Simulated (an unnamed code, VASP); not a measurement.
# Ti9Al44O84 (glassy 29TiO2-71Al2O3 (mol %)) in two plane-wave programs

Aim: how closely do two programs agree when they are given the same cell, functional and k mesh? The cell is taken from a series of runs on this material, whose earlier steps may have relaxed, scaled, displaced or heated it; both programs get it as it stands.

Main program and level: unnamed code; plane waves, with VASP 6.6.1 beside it; PBE.

## (1) The structure

The cell holds 137 atoms: 9 Ti, 44 Al and 84 O. Cell: a = 11.799 Å, b = 11.608 Å, c = 11.503 Å, α = 88.0°, β = 89.4°, γ = 89.6°. As first built, before any earlier steps moved the atoms or strained the cell (in the runner's words): 137 atoms (9 Ti, 44 Al, 84 O) placed at random at 3.12 g/cm^3, melted at 4000 K for 10 ps at fixed volume with the Morse and Coulomb pair potential with partial charges (Pedone, Malavasi, Menziani, Cormack and Segre, J. Phys. Chem. B 110, 11780 (2006)). Quenched from 4000 K to 300 K at 1000 K/ps and fixed volume, held 10 ps at zero pressure.

## (2) VASP: single point, PBE

With cell and atoms fixed, the geometry can't cause a difference; cores, projectors, grids and the points listed under the comparison can.

Lines of VASP's logs that name or quote its potential files are left out.

Input file INCAR:

```
SYSTEM = Ti9Al44O84
PREC = Accurate
ENCUT = 600
EDIFF = 1E-06
NELM = 120
ISMEAR = 0
SIGMA = 0.01
LREAL = Auto
ALGO = Normal
GGA = PE
NBANDS = 467
LASPH = .TRUE.
LORBIT = 11
LWAVE = .FALSE.
LCHARG = .FALSE.
ISIF = 2
GGA_COMPAT = .FALSE.
EFERMI = MIDGAP
```

Input file POSCAR:

```
Ti9Al44O84
1.0
   11.7985400000      0.0413600000      0.0571800000
    0.0413600000     11.6059600000      0.2042200000
    0.0571800000      0.2042200000     11.5006700000
Ti Al O
9 44 84
Direct
    0.3672800000      0.7356500000      0.8334200000
    0.0714600000      0.9148600000      0.3778500000
    0.3926700000      0.2081700000      0.4004100000
    0.7974100000      0.5792000000      0.2057000000
    0.0280000000      0.5061100000      0.6406800000
    0.0008500000      0.8184800000      0.8795100000
    0.5925100000      0.2454100000      0.9780300000
    0.4235500000      0.7981100000      0.3782800000
    0.3733500000      0.3756400000      0.6639000000
    0.3441700000      0.9685300000      0.9741100000
    0.8471100000      0.2926800000      0.2943000000
    0.0060600000      0.4653000000      0.1304600000
    0.8632600000      0.2825600000      0.0564100000
    0.6884300000      0.8330700000      0.2808500000
    0.3893700000      0.9900900000      0.1958500000
    0.1131100000      0.2957400000      0.7611000000
    0.0592200000      0.7234700000      0.1585200000
    0.1568200000      0.3351400000      0.0307200000
    0.8340000000      0.7150900000      0.6874400000
    0.5901800000      0.8966100000      0.7348800000
    0.3631200000      0.2620800000      0.1468100000
    0.2523000000      0.5230500000      0.1987500000
    0.8343500000      0.9196000000      0.5116600000
    0.7680400000      0.0685900000      0.6724700000
    0.1317800000      0.7877000000      0.6520900000
    0.6968800000      0.1067100000      0.1620000000
    0.3443400000      0.2241400000      0.8650000000
    0.3949400000      0.4606700000      0.9517100000
    0.9551300000      0.1390200000      0.4359900000
    0.5367800000      0.6245000000      0.2077600000
[... 101 atom lines left out ...]
    0.0065700000      0.3265900000      0.0584000000
    0.6940900000      0.3408300000      0.3295600000
    0.7268100000      0.8263300000      0.4301200000
    0.7254000000      0.3395100000      0.0152300000
    0.7767000000      0.5529700000      0.3610400000
    0.8949100000      0.7975700000      0.5799900000
```

Input file KPOINTS:

```
Automatic mesh
0
Gamma
1 1 1
0 0 0
```

PAW data sets: Ti_sv, Al and O (PBE family, release 64).

Started as:

```sh
$ export OMP_NUM_THREADS=3
$ mpirun -np 1 vasp_gam
```

Numbers of over 12 decimals in the logs are rounded to 6 here.

Log:

```text
[banner, memory and clock lines left out]
running    1 mpi-ranks, on    1 nodes
[...]
Offloading initialized ...    1 GPUs detected
[...]
LDA part: xc-table for (Slater+PW92), standard interpolation
 POSCAR, INCAR and KPOINTS ok, starting setup
[...]
entering main loop
       N       E                     dE             d eps       ncg     rms          rms(c)
DAV:   1     0.964681742214E+04    0.96468E+04   -0.45883E+05   934   0.187E+03
DAV:   2     0.235454318781E+03   -0.94114E+04   -0.88360E+04  1078   0.477E+02
DAV:   3    -0.114610384286E+04   -0.13816E+04   -0.13579E+04  1065   0.193E+02
DAV:   4    -0.123554763348E+04   -0.89444E+02   -0.89003E+02  1300   0.504E+01
[...]
DAV:  18    -0.104384264981E+04   -0.79603E-05   -0.52511E-05  1268   0.178E-02    0.153E-02
DAV:  19    -0.104384265069E+04   -0.88643E-06   -0.18780E-05  1084   0.102E-02    0.817E-03
DAV:  20    -0.104384265081E+04   -0.12066E-06   -0.50128E-06  1012   0.575E-03
   1 F= -.10438427E+04 E0= -.10438427E+04  d E =0.000000E+00
```

OUTCAR, selected parts (step 2):

```text
  Total       -2.1035267     -1.7330214     -1.3789668      0.0489156     -0.2195758     -0.0253480
  in kB       -2.1408068     -1.7637352     -1.4034058      0.0497825     -0.2234673     -0.0257972
  external PRESSURE =      -1.7693159 kB  Pullay stress =       0.0000000 kB

 POSITION                                       TOTAL-FORCE (eV/Angst)
[...]
5.60612     11.06681      4.75617         0.031300      0.076302      0.018666
      5.00502      2.67759      0.10309        -0.030467      0.006523      0.001902
      9.74988      2.25506      2.15928        -0.016755      0.004219     -0.003875
      6.32082      5.20927      8.15349         0.020300      0.003694      0.003467
      0.37558      9.34912      0.50047         0.019556     -0.016291      0.117236
      1.60547      0.44406      3.38175         0.029244      0.064331     -0.045977
      1.13845      5.48053      5.69269         0.016819     -0.016456     -0.035542
      5.85140     11.53772      7.68972        -0.001631      0.008081     -0.002627
      9.25503      6.67483      0.36580        -0.000475     -0.016618      0.008383
     11.57681      4.24381      8.19730        -0.004142     -0.019034      0.017890
      1.47656      5.15262      2.74800         0.002596     -0.000729      0.003584
      0.56094      0.99657      0.55572         0.007310      0.005097      0.009475
      3.46904      9.11235      8.21213        -0.053445      0.010114     -0.069846
      5.54959      7.77433      8.57279         0.037114     -0.026884     -0.034216
[...]
-----------------------------------------------------------------------------------
    total drift:                                0.016161      0.009994      0.010669

  FREE ENERGIE OF THE ION-ELECTRON SYSTEM (eV)
  ---------------------------------------------------
  free  energy   TOTEN  =     -1043.8426508141 eV

  energy  without entropy=    -1043.8426508141  energy(sigma->0) =    -1043.84265081

[... 3 further parts left out ...]
[key lines of the parts left out:]
E-fermi :   4.7626
```

This run has no spin polarisation, so a moment on Ti, if there is one, isn't seen.

## (3) the unnamed code: single point, PBE

The unnamed code runs on its default PAW (the set named soft_2) files.

The same cell, functional and mesh now go to the unnamed code, which takes its cutoff from its data sets.

Input file input.yaml:

```yaml
crystal:
  lattice:
    - [11.79854, 0.04136, 0.05718]
    - [0.04136, 11.60596, 0.20422]
    - [0.05718, 0.20422, 11.50067]
  atoms:
    - { symbol: Ti, position: [0.36728, 0.73565, 0.83342] }
    - { symbol: Ti, position: [0.07146, 0.91486, 0.37785] }
    - { symbol: Ti, position: [0.39267, 0.20817, 0.40041] }
    - { symbol: Ti, position: [0.79741, 0.5792, 0.2057] }
    - { symbol: Ti, position: [0.028, 0.50611, 0.64068] }
    - { symbol: Ti, position: [0.00085, 0.81848, 0.87951] }
    - { symbol: Ti, position: [0.59251, 0.24541, 0.97803] }
    - { symbol: Ti, position: [0.42355, 0.79811, 0.37828] }
    - { symbol: Ti, position: [0.37335, 0.37564, 0.6639] }
    - { symbol: Al, position: [0.34417, 0.96853, 0.97411] }
    - { symbol: Al, position: [0.84711, 0.29268, 0.2943] }
    - { symbol: Al, position: [0.00606, 0.4653, 0.13046] }
    - { symbol: Al, position: [0.86326, 0.28256, 0.05641] }
    - { symbol: Al, position: [0.68843, 0.83307, 0.28085] }
    - { symbol: Al, position: [0.38937, 0.99009, 0.19585] }
    - { symbol: Al, position: [0.11311, 0.29574, 0.7611] }
    - { symbol: Al, position: [0.05922, 0.72347, 0.15852] }
    - { symbol: Al, position: [0.15682, 0.33514, 0.03072] }
    - { symbol: Al, position: [0.834, 0.71509, 0.68744] }
    - { symbol: Al, position: [0.59018, 0.89661, 0.73488] }
    - { symbol: Al, position: [0.36312, 0.26208, 0.14681] }
    - { symbol: Al, position: [0.2523, 0.52305, 0.19875] }
    - { symbol: Al, position: [0.83435, 0.9196, 0.51166] }
    - { symbol: Al, position: [0.76804, 0.06859, 0.67247] }
    - { symbol: Al, position: [0.13178, 0.7877, 0.65209] }
    - { symbol: Al, position: [0.69688, 0.10671, 0.162] }
    - { symbol: Al, position: [0.34434, 0.22414, 0.865] }
    - { symbol: Al, position: [0.39494, 0.46067, 0.95171] }
    - { symbol: Al, position: [0.95513, 0.13902, 0.43599] }
    - { symbol: Al, position: [0.53678, 0.6245, 0.20776] }
[... 101 atom lines left out ...]
    - { symbol: O, position: [0.00657, 0.32659, 0.0584] }
    - { symbol: O, position: [0.69409, 0.34083, 0.32956] }
    - { symbol: O, position: [0.72681, 0.82633, 0.43012] }
    - { symbol: O, position: [0.7254, 0.33951, 0.01523] }
    - { symbol: O, position: [0.7767, 0.55297, 0.36104] }
    - { symbol: O, position: [0.89491, 0.79757, 0.57999] }
kpoints:
  mp_grid: { grid: [1, 1, 1] }
hamiltonian:
  xc: pbe
scf:
  occupations: { method: fixed }
output:
  forces: true
  stress: true
  populations: true
  dos:
    method: { smearing: { sigma: 0.15 } }
    de: 0.1
    projected: { site_lists: { Al: [Al], O: [O], Ti: [Ti] } }
  eigenvalues: true
  write_density: true
  write_potential: true
  volumetric_format: npy
  elf: true
```

Started as:

```sh
$ dft run input.yaml --threads 4 --pin off --max-ram 8192MiB --backend cpu --events-out ev --progress --plain --runs-dir out
```

Log:

```text
Engine: dft, x86_64-unknown-linux-gnu
Pseudopotentials: kind: paw
Pseudopotential: Ti, paw, valence charge 12, recommended cutoff 420 eV (normal), Ti.paw
Pseudopotential: Al, paw, valence charge 3, recommended cutoff 420 eV (normal), Al.paw
Pseudopotential: O, paw, valence charge 6, recommended cutoff 420 eV (normal), O.paw
Functional definition: PBE
  parameter kappa = 0.804
  parameter beta = 0.066725
  exchange = pbe_x(kappa = kappa, mu = beta*pi^2/3)
  correlation = pbe_c(beta = beta)
Crystal: 137 atoms, lattice volume = 1574.277 Å³
Basis set: ecut = 420 eV, 30805 PW (Γ), exchange–correlation on 160×160×160 points (8 copies of the dense FFT grid, shifted against one another)
Bands: 509, of which v1, the nominal top of the filled ones, is band 372 counted from 1 (371 counted from 0)
Symmetry: 1 space group operations
Space group: P1 (ITA 1), of the structure as read, at distance tolerance 1.2e-4 Å
k-points: 1
Non-local potential: Ti, projectors of the file, l = 0: 3, l = 1: 2, l = 2: 3, l = 3: 1
Non-local potential: Al, projectors of the file, l = 0: 2, l = 1: 2, l = 2: 1
Non-local potential: O, projectors of the file, l = 0: 2, l = 1: 2, l = 2: 1
PAW form: soft (Blöchl's): semilocal exchange-correlation on the pseudo side does not see the compensation charge
PAW one-centre angular grid: Ti, 590 points (default); XC on 64 Gauss nodes
PAW one-centre angular grid: Al, 110 points (default); XC on 64 Gauss nodes
PAW one-centre angular grid: O, 110 points (default); XC on 64 Gauss nodes
Initial density: superposition of atomic densities (neutral atoms: chi_scale 0, normalization atom), corrected by the library's trained network
Initial wavefunctions: pseudopotential atomic-orbital guess
Functional: x = pbe(κ = 0.804, μ = 0.219515), c = pbe(β = 0.066725)
SCF iter   1: F=—  HF=-93992.877204 eV  |F-HF|=—  |Δ(HF+E_count)|=         —  Δρ=3.62e-3  dr2=3.24e-1  ethr=1.77e-3  ⟨swp⟩=4.0  Hψ=1790  notcnv=0  defer=131
preconditioner: auto → Resta (q_TF=auto, 2.408 Å⁻¹)  ε∞=4.2  [insulator: Δε(μ)=2.413 eV  Ē_g=13.553 eV  n_scr=376 (ndim 8)  ℏωp=24.3 eV  f_vac=0.064  ε∞_Penn≈4.2]
SCF iter   2: F=—  HF=-93992.834682 eV  |F-HF|=—  |Δ(HF+E_count)|=   4.25e-2  Δρ=2.08e-3  dr2=8.01e-2  ethr=4.35e-5  ⟨swp⟩=3.0  Hψ=936  notcnv=0  defer=132
SCF iter   3: F=—  HF=-93992.829933 eV  |F-HF|=—  |Δ(HF+E_count)|=   4.75e-3  Δρ=1.18e-3  dr2=3.80e-2  ethr=1.08e-5  ⟨swp⟩=2.0  Hψ=645  notcnv=0  defer=135
SCF iter   4: F=—  HF=-93992.826786 eV  |F-HF|=—  |Δ(HF+E_count)|=   3.15e-3  Δρ=7.49e-4  dr2=1.15e-2  ethr=5.10e-6  ⟨swp⟩=3.0  Hψ=751  notcnv=0  defer=135
SCF iter   5: F=—  HF=-93992.825132 eV  |F-HF|=—  |Δ(HF+E_count)|=   1.65e-3  Δρ=2.58e-4  dr2=1.13e-3  ethr=1.55e-6  ⟨swp⟩=2.0  Hψ=750  notcnv=0  defer=135
SCF iter   6: F=—  HF=-93992.825197 eV  |F-HF|=—  |Δ(HF+E_count)|=   6.47e-5  Δρ=1.73e-4  dr2=5.16e-4  ethr=1.52e-7  ⟨swp⟩=2.0  Hψ=748  notcnv=0  defer=134
SCF iter   7: F=—  HF=-93992.825215 eV  |F-HF|=—  |Δ(HF+E_count)|=   1.78e-5  Δρ=5.91e-5  dr2=6.18e-5  ethr=6.94e-8  ⟨swp⟩=2.0  Hψ=745  notcnv=0  defer=131
SCF iter   8: F=—  HF=-93992.824901 eV  |F-HF|=—  |Δ(HF+E_count)|=   3.13e-4  Δρ=2.45e-5  dr2=1.06e-5  ethr=8.30e-9  ⟨swp⟩=2.0  Hψ=876  notcnv=0  defer=131
SCF iter   9: F=—  HF=-93992.824907 eV  |F-HF|=—  |Δ(HF+E_count)|=   5.84e-6  Δρ=1.35e-5  dr2=3.46e-6  ethr=1.42e-9  ⟨swp⟩=2.0  Hψ=722  notcnv=0  defer=131
SCF iter  10: F=—  HF=-93992.824909 eV  |F-HF|=—  |Δ(HF+E_count)|=   1.53e-6  Δρ=9.74e-6  dr2=1.82e-6  ethr=4.65e-10  ⟨swp⟩=2.0  Hψ=745  notcnv=0  defer=131
SCF iter  11: F=—  HF=-93992.824909 eV  |F-HF|=—  |Δ(HF+E_count)|=   1.21e-7  Δρ=2.78e-6  dr2=1.29e-7  ethr=2.45e-10  ⟨swp⟩=2.0  Hψ=740  notcnv=0  defer=131
SCF iter  12: F=-93992.824909 eV  HF=-93992.824909 eV  |F-HF|=2.17e-8  |Δ(HF+E_count)|=   9.45e-8  Δρ=1.44e-6  dr2=3.58e-8  ethr=1.34e-11  ⟨swp⟩=22.0  Hψ=4188  notcnv=0
SCF 1 converged in 12 iterations: F = -93992.824909 eV  dr2 = 3.58e-8
  greatest PAW one-centre occupation: 0.999 electrons in one spin orbital (limit 2), on the Ti atom at site 8 (counted from 0), in its partial waves of l = 0
SCF converged after 12 iterations
Free energy (F): -93992.824909 eV
Harris-Foulkes:  -93992.824909 eV  (|F-HF|=2.17e-8)
Internal energy: -93992.824909 eV  (E = F + TS)
E sigma→0 (E₀):  -93992.824909 eV
Fermi energy:    5.442633 eV
--- Per-component energies (eV) ---
  E_band       = -3300.153057
  E_kinetic    = 18460.741971
  E_local      = -50607.689133  (includes V_loc(G=0)·N_el)
  E_nonlocal   = 4474.299681
  E_hartree    = 19732.334908
  E_xc         = -8902.376658
  E_vxc        = -10383.686031  (∫ρ·V_xc dr)
  E_paw        = -43288.677577  (= ΣΔE_a)
  E_vpaw       = -4708.697334  (= ΣTr[D̂ρ^β])
  E_aug_tail   = 0.211151  (compensation charges beyond the density's cutoff)
  E_ewald      = -33861.669253
  E_smearing   = -0.000000  (= −TS)
  E_closure    = -0.000000  (closes the sum)
[...]
atom 129  O      0.00288926     0.00140051     0.00214241
  atom 130  O      0.00028222    -0.00288923     0.00081729
  atom 131  O     -0.00152344     0.00173284     0.00067665
  atom 132  O      0.00046465    -0.00180471     0.00098758
  atom 133  O     -0.00487866     0.00180097     0.00046486
  atom 134  O     -0.00138100    -0.00071568    -0.00367502
  atom 135  O      0.00119241     0.00190496    -0.00302545
  atom 136  O      0.00239799     0.00295358    -0.00071755
  atom 137  O     -0.00075891     0.00110958    -0.00325381
  max |Σ_I F_I| component: 1.26e-4 eV/Å
--- Stress (GPa, compression-positive) ---
        0.006198       0.001066      -0.003795
        0.001074       0.000868       0.003106
       -0.003798       0.003102      -0.011421
  P = ⅓ Tr σ = -0.0015 GPa (-0.015 kbar)
--- Band table (eV) ---
  k-point 0: bands = [... 368 lower, 5.1536, 5.3549, 5.3650, 5.4426, 7.5447, 7.6750, 7.8050, 7.9645, ... 133 higher]
--- Löwdin populations: 137 sites ---
  site symbol       q [e]
     0     Ti     10.5219
     1     Ti     10.5897
     2     Ti     10.5503
     3     Ti     10.5365
     4     Ti     10.5063
     5     Ti     10.5365
     6     Ti     10.5434
     7     Ti     10.5343
     8     Ti     10.4729
     9     Al      1.6478
    10     Al      1.6640
    11     Al      1.6932
    12     Al      1.6732
    13     Al      1.6708
    14     Al      1.6505
    15     Al      1.7125
    16     Al      1.6673
    17     Al      1.6885
    18     Al      1.7044
    19     Al      1.6415
    20     Al      1.7278
    21     Al      1.6744
    22     Al      1.6946
    23     Al      1.6529
[...]
129      O      6.7198
   130      O      6.7390
   131      O      6.8401
   132      O      6.8311
   133      O      6.8276
   134      O      6.7526
   135      O      6.6733
   136      O      6.8617
  spilling = 0.007074 (of n_electrons = 744.000000)
```

It took 30 s on 4 threads of Intel Xeon Platinum 8259CL at 2.50GHz (Skylake/Cascade Lake), shared host; peak memory 2.5 GiB.

## (4) Differences

Known differences besides the potentials themselves: fixed occupations in the unnamed code, narrow Gaussian smearing in VASP; the cutoff is 420 eV in the unnamed code and 600 eV in VASP (PREC = Accurate, projectors in real space). Total energies have different zeros and are not compared.

Both answers:

```csv
quantity,unnamed code,VASP,difference
pressure (GPa),0.00,-0.18,+0.18
gap on the k mesh (eV),2.102,2.074,+0.028
```

Forces on 7 of the 137 atoms, those with the largest forces and the largest differences (eV/Å; atoms numbered as in POSCAR):

```csv
atom,"unnamed code x, y, z","VASP x, y, z"
Ti3,"-0.006, -0.005, -0.003","0.030, 0.045, -0.094"
Ti4,"-0.010, -0.005, 0.003","0.018, -0.060, -0.079"
Ti7,"-0.003, -0.003, 0.000","-0.012, -0.024, 0.107"
O69,"-0.003, 0.000, 0.002","-0.004, 0.002, -0.138"
O77,"-0.002, 0.002, 0.004","0.020, -0.016, 0.117"
O89,"0.002, 0.005, 0.003","-0.023, -0.069, 0.102"
O124,"-0.001, 0.001, 0.000","-0.100, 0.059, 0.030"
```

The forces differ by 24 meV/Å r.m.s., where the r.m.s. force is 0.003 eV/Å in the unnamed code and 0.024 eV/Å in VASP: the atoms lie near their places of rest in the unnamed code, so a percentage would say little (all taken over all components). A gap on the mesh is an upper bound, since the band edges may lie between its points.

## (5) What came out

| Quantity | Value |
| --- | --- |
| r.m.s. force difference (single point, PBE) | 24 meV/Å |

The r.m.s. force difference is 24 meV/Å (single point, PBE), beyond the 12 meV/Å picked in this series as the mark of a large difference. What causes the difference of the single point, PBE pair stays open here. Such differences can come from data sets, numerical settings and the points named under the comparisons, not from the functional's error against experiment.

[Lines on the potential files, build, host, timing and source positions are cut from VASP's logs without a mark.]

[Logs are printed without paths, hosts, clocks, repeated set-up lines and the standing remarks that a program may print on its own settings, such as how far it seeks lower states.]

[Hosts, paths, dates, database ids (printed as entryN), source tags and the programs' standing remarks are cut or masked in the printed files.]

[VASP runs that did not converge can be left out without a line of their own.]
